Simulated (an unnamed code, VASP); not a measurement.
# MnS (Browneite): VASP beside the unnamed code, part 2 of 2

Aim: how closely do two programs agree when they are given the same cell, functional and k mesh? The cell is taken from a series of runs on this material, whose earlier steps may have relaxed, scaled, displaced or heated it; both programs get it as it stands.

VASP 6.6.1 and the unnamed code.

So far: Starting point; the unnamed code: single point, HSE06.

**3. VASP: single point, HSE06**

Level of this step: HSE06, spin-polarised from a ferromagnetic start; plane waves and PAW (Mn_pv, S) (VASP).

The same cell, functional, mesh and smearing now go to VASP, with its own data sets.

Lines of VASP's logs that name or quote its potential files are left out.

The run reads the wave functions of an earlier VASP run, which isn't shown here.

INCAR reads:

```
SYSTEM = MnS
PREC = Accurate
ENCUT = 400
EDIFF = 1E-06
NELM = 100
ISMEAR = -1
SIGMA = 0.02
LREAL = .FALSE.
ALGO = Normal
LHFCALC = .TRUE.
AEXX = 0.25
GGA = PE
HFSCREEN = 0.208
LASPH = .TRUE.
NBANDS = 33
ISPIN = 2
MAGMOM = 4.37 4.37 0.08 0.08
LMAXMIX = 4
PRECFOCK = Fast
LORBIT = 11
LWAVE = .FALSE.
LCHARG = .FALSE.
KPAR = 8
NCORE = 2
ISIF = 2
```

POSCAR reads:

```
MnS
1.0
    0.0000000000      5.6000000000      5.6000000000
    2.8000000000      0.0000000000      2.8000000000
    2.8000000000      2.8000000000      0.0000000000
Mn S
2 2
Direct
    0.0000000000      0.0000000000      0.0000000000
    0.5000000000      0.0000000000      0.0000000000
    0.3750000000      0.7500000000      0.7500000000
    0.8750000000      0.7500000000      0.7500000000
```

KPOINTS reads:

```
Automatic mesh
0
Gamma
4 4 4
0 0 0
```

PAW data sets: Mn_pv and S (PBE family, release 64).

Command:

```sh
> mpirun -np 16 vasp_std
```

Numbers of over 12 decimals in the logs are rounded to 6 here.

The program printed:

```text
[banner, memory and clock lines left out]
running   16 mpi-ranks, on    1 nodes
 distrk:  each k-point on    2 cores,    8 groups
 distr:  one band on    2 cores,    1 groups

 POSCAR found type information on POSCAR MnS
 POSCAR found :  2 types and       4 ions
 LDA part: xc-table for (Slater+PW92), standard interpolation
 found WAVECAR, reading the header
 POSCAR, INCAR and KPOINTS ok, starting setup
 FFT: planning ... GRIDC
 FFT: planning ... GRID_SOFT
 FFT: planning ... GRID
 reading WAVECAR
 the WAVECAR file was read successfully
 initial charge from wavefunction
 entering main loop
       N       E                     dE             d eps       ncg     rms          rms(c)
DAV:   1    -0.408099674783E+02   -0.40810E+02   -0.66626E-01  1829   0.109E+01    0.415E+00
DAV:   2    -0.409055726398E+02   -0.95605E-01   -0.26272E-01  1839   0.334E+00    0.303E+00
DAV:   3    -0.409085316656E+02   -0.29590E-02   -0.41777E-02  1784   0.121E+00    0.173E+00
DAV:   4    -0.409089304654E+02   -0.39880E-03   -0.29720E-03  1832   0.330E-01    0.103E+00
DAV:   5    -0.409089924375E+02   -0.61972E-04   -0.57361E-04  1789   0.154E-01    0.590E-01
DAV:   6    -0.409090064147E+02   -0.13977E-04   -0.86912E-05  1835   0.609E-02    0.338E-01
DAV:   7    -0.409089983283E+02    0.80864E-05   -0.36158E-05  1779   0.379E-02    0.190E-01
DAV:   8    -0.409090058767E+02   -0.75483E-05   -0.12068E-05  1859   0.204E-02    0.105E-01
DAV:   9    -0.409090068449E+02   -0.96822E-06   -0.45032E-06  1791   0.136E-02
   1 F= -.40909007E+02 E0= -.40909007E+02  d E =-.423418E-12  mag=    10.0022
```

Hardware: 16 MPI ranks of Intel Xeon Platinum 8488C (Sapphire Rapids), shared host.

Parts of OUTCAR (step 3):

```text
ion  position               nearest neighbor table
   1  0.000  0.000  0.000-   4 2.42   4 2.42   3 2.42   4 2.42
   2  0.500  0.000  0.000-   3 2.42   3 2.42   3 2.42   4 2.42
   3  0.375  0.750  0.750-   1 2.42   2 2.42   2 2.42   2 2.42
   4  0.875  0.750  0.750-   1 2.42   2 2.42   1 2.42   1 2.42

  LATTYP: Found a trigonal (rhomboedric) cell.
 ALAT       =     6.8585712798
 COS(alpha) =     0.8333333333

 Subroutine GETGRP returns: Found  6 space group operations
 (whereof  6 operations were pure point group operations)

The static configuration has the point symmetry C_3v.

 Found     13 irreducible k-points:

   k-points           NKPTS =     13   k-points in BZ     NKDIM =     64   number of bands    NBANDS=     33

   dimension x,y,z NGX =    54 NGY =   28 NGZ =   28
   dimension x,y,z NGXF=   108 NGYF=   56 NGZF=   56

   ENCUT  =  400.0 eV  29.40 Ry    5.42 a.u.  12.91  6.46  6.46*2*pi/ulx,y,z

   NELECT =      38.0000    total number of electrons

 k-points in reciprocal lattice and weights: Automatic mesh
   0.00000000  0.00000000  0.00000000       0.016
   0.25000000  0.00000000  0.00000000       0.031
   0.50000000  0.00000000  0.00000000       0.016
   0.00000000  0.25000000  0.00000000       0.094
   0.25000000  0.25000000  0.00000000       0.094
   0.50000000  0.25000000  0.00000000       0.094
  -0.25000000  0.25000000  0.00000000       0.094
   0.00000000  0.50000000  0.00000000       0.047
   0.25000000  0.50000000  0.00000000       0.094
   0.50000000  0.50000000  0.00000000       0.047
   0.00000000  0.50000000  0.25000000       0.094
   0.25000000  0.50000000  0.25000000       0.188
   0.50000000  0.50000000  0.25000000       0.094

  exchange ACFDT corr.  =         0.00000000  see jH, gK, PRB 81, 115126

 average (electrostatic) potential at core
       1 -63.8727       2 -63.8727       3 -83.3733       4 -83.3733

 E-fermi :   4.2864

 spin component 1
 k-point     1 :       0.0000    0.0000    0.0000
  band No.  band energies     occupation
    ...
     20       2.6998      1.00000
     21       2.6998      1.00000
     22       3.7867      1.00000
     23       3.7867      1.00000
     24       3.7977      1.00000
     25       5.9033      0.00000
     26       7.9288      0.00000
     27      10.8980      0.00000
     28      10.8980      0.00000
     29      10.9001      0.00000
    ...

 k-point     2 :       0.2500    0.0000    0.0000
  band No.  band energies     occupation
    ...
     20       2.8582      1.00000
     21       2.8582      1.00000
     22       2.8798      1.00000
     23       3.6200      1.00000
     24       3.6200      1.00000
     25       6.6662      0.00000
     26       7.9038      0.00000
     27      10.7483      0.00000
     28      11.1451      0.00000
     29      11.1451      0.00000
    ...

 k-point     3 :       0.5000    0.0000    0.0000
  band No.  band energies     occupation
    ...
     20       1.3794      1.00000
     21       3.2351      1.00000
     22       3.2351      1.00000
     23       3.2351      1.00000
     24       3.2351      1.00000
     25       7.5895      0.00000
     26       7.5895      0.00000
     27      10.8475      0.00000
     28      10.8475      0.00000
     29      11.4692      0.00000
    ...

 k-point     4 :       0.0000    0.2500    0.0000
  band No.  band energies     occupation
    ...
     20       1.3778      1.00000
     21       1.4279      1.00000
     22       1.8943      1.00000
     23       3.2367      1.00000
     24       3.2442      1.00000
     25       7.5827      0.00000
     26       8.6125      0.00000
     27      10.4018      0.00000
     28      10.8461      0.00000
     29      11.4664      0.00000
    ...

 k-point     5 :       0.2500    0.2500    0.0000
  band No.  band energies     occupation
    ...
     20       1.0619      1.00000
     21       1.8441      1.00000
     22       2.2024      1.00000
     23       2.9101      1.00000
     24       3.0734      1.00000
     25       7.8069      0.00000
     26       9.0501      0.00000
     27      10.1704      0.00000
     28      10.4810      0.00000
     29      11.5790      0.00000
    ...

 k-point     6 :       0.5000    0.2500    0.0000
  band No.  band energies     occupation
    ...
     20       1.2217      1.00000
     21       1.8484      1.00000
     22       2.3968      1.00000
     23       2.4027      1.00000
     24       2.7212      1.00000
     25       7.9753      0.00000
     26       9.4414      0.00000
     27       9.6322      0.00000
     28      10.2529      0.00000
     29      11.3667      0.00000
    ...

  Total        1.4692380      1.4692380      1.4692380      0.0173948     -0.0173948      0.0173948
  in kB       26.8082605     26.8082605     26.8082605      0.3173921     -0.3173921      0.3173921
  external PRESSURE =      26.8082605 kB  Pullay stress =       0.0000000 kB

  energy-cutoff  :      400.00
  volume of cell :       87.81
      direct lattice vectors                 reciprocal lattice vectors
     0.000000000  5.600000000  5.600000000    -0.089285714  0.089285714  0.089285714
     2.800000000  0.000000000  2.800000000     0.178571429 -0.178571429  0.178571429
     2.800000000  2.800000000  0.000000000     0.178571429  0.178571429 -0.178571429

 POSITION                                       TOTAL-FORCE (eV/Angst)
 -----------------------------------------------------------------------------------
      0.00000      0.00000      0.00000        -0.001902      0.001902      0.001902
      0.00000      2.80000      2.80000        -0.001902      0.001902      0.001902
      4.20000      4.20000      4.20000         0.001902     -0.001902     -0.001902
      4.20000      7.00000      7.00000         0.001902     -0.001902     -0.001902
 -----------------------------------------------------------------------------------
    total drift:                                0.000001      0.000021      0.000007

  FREE ENERGIE OF THE ION-ELECTRON SYSTEM (eV)
  ---------------------------------------------------
  free  energy   TOTEN  =       -40.9090068449 eV

  energy  without entropy=      -40.9090068449  energy(sigma->0) =      -40.90900684

 total charge
# of ion       s       p       d       tot
------------------------------------------
    1        0.261   6.219   4.869  11.350
    2        0.261   6.219   4.869  11.350
    3        1.304   2.506   0.000   3.810
    4        1.304   2.506   0.000   3.810
--------------------------------------------------
tot          3.130  17.451   9.739  30.320

 magnetization (x)
# of ion       s       p       d       tot
------------------------------------------
    1        0.043   0.059   4.427   4.529
    2        0.043   0.059   4.427   4.529
    3        0.008   0.043   0.000   0.050
    4        0.008   0.043   0.000   0.050
--------------------------------------------------
tot          0.101   0.203   8.854   9.158

[... 6 further parts left out ...]
```

The run ends at a pressure of 2.68 GPa, with forces up to 0.0033 eV/Å.

**4. Differences**

Known differences besides the potentials themselves: exact exchange at q = 0 is treated differently, which shows on coarse meshes; VASP keeps PBE cores, the unnamed code makes them for the functional; the data sets hold 42 valence electrons in the unnamed code (on its default PAW (the set named soft_2) files) and 38 in VASP; the cutoff is 420 eV in the unnamed code and 400 eV in VASP; VASP takes a coarser grid for exact exchange (PRECFOCK = Fast); site moments are counted in spheres of each program's own size. Total energies have different zeros and are not compared.

The two programs side by side:

```tsv
quantity	unnamed code	VASP	difference
gap on the k mesh (eV)	1.722	1.727	-0.005
total moment (μB)	10.00	10.00	0.00
moment on Mn1 (μB)	4.37	4.53	-0.16
moment on Mn2 (μB)	4.37	4.53	-0.16
moment on S3 (μB)	0.08	0.05	+0.03
moment on S4 (μB)	0.08	0.05	+0.03
```

A gap on the mesh is an upper bound, since the band edges may lie between its points.

**5. Outcome**

```yaml
difference_in_gap_on_the_k_mesh_single_point_hse06: -0.0054 eV
```

**Reading.** The difference in gap on the k mesh is -0.0054 eV (single point, HSE06), within the 0.08 eV picked in this series as the mark of a large difference. The data sets hold unlike numbers of valence electrons (42 in the unnamed code and 38 in VASP), so part of the differences may come from the potentials. Such differences can come from data sets, numerical settings and the points named under the comparisons, not from the functional's error against experiment.

[Lines on the potential files, build, host, timing and source positions are cut from VASP's logs without a mark.]

[Logs are printed without paths, hosts, clocks, repeated set-up lines and the standing remarks that a program may print on its own settings, such as how far it seeks lower states.]

[Hosts, paths, dates, database ids (printed as entryN), source tags and the programs' standing remarks are cut or masked in the printed files.]

[VASP runs that did not converge can be left out without a line of their own.]
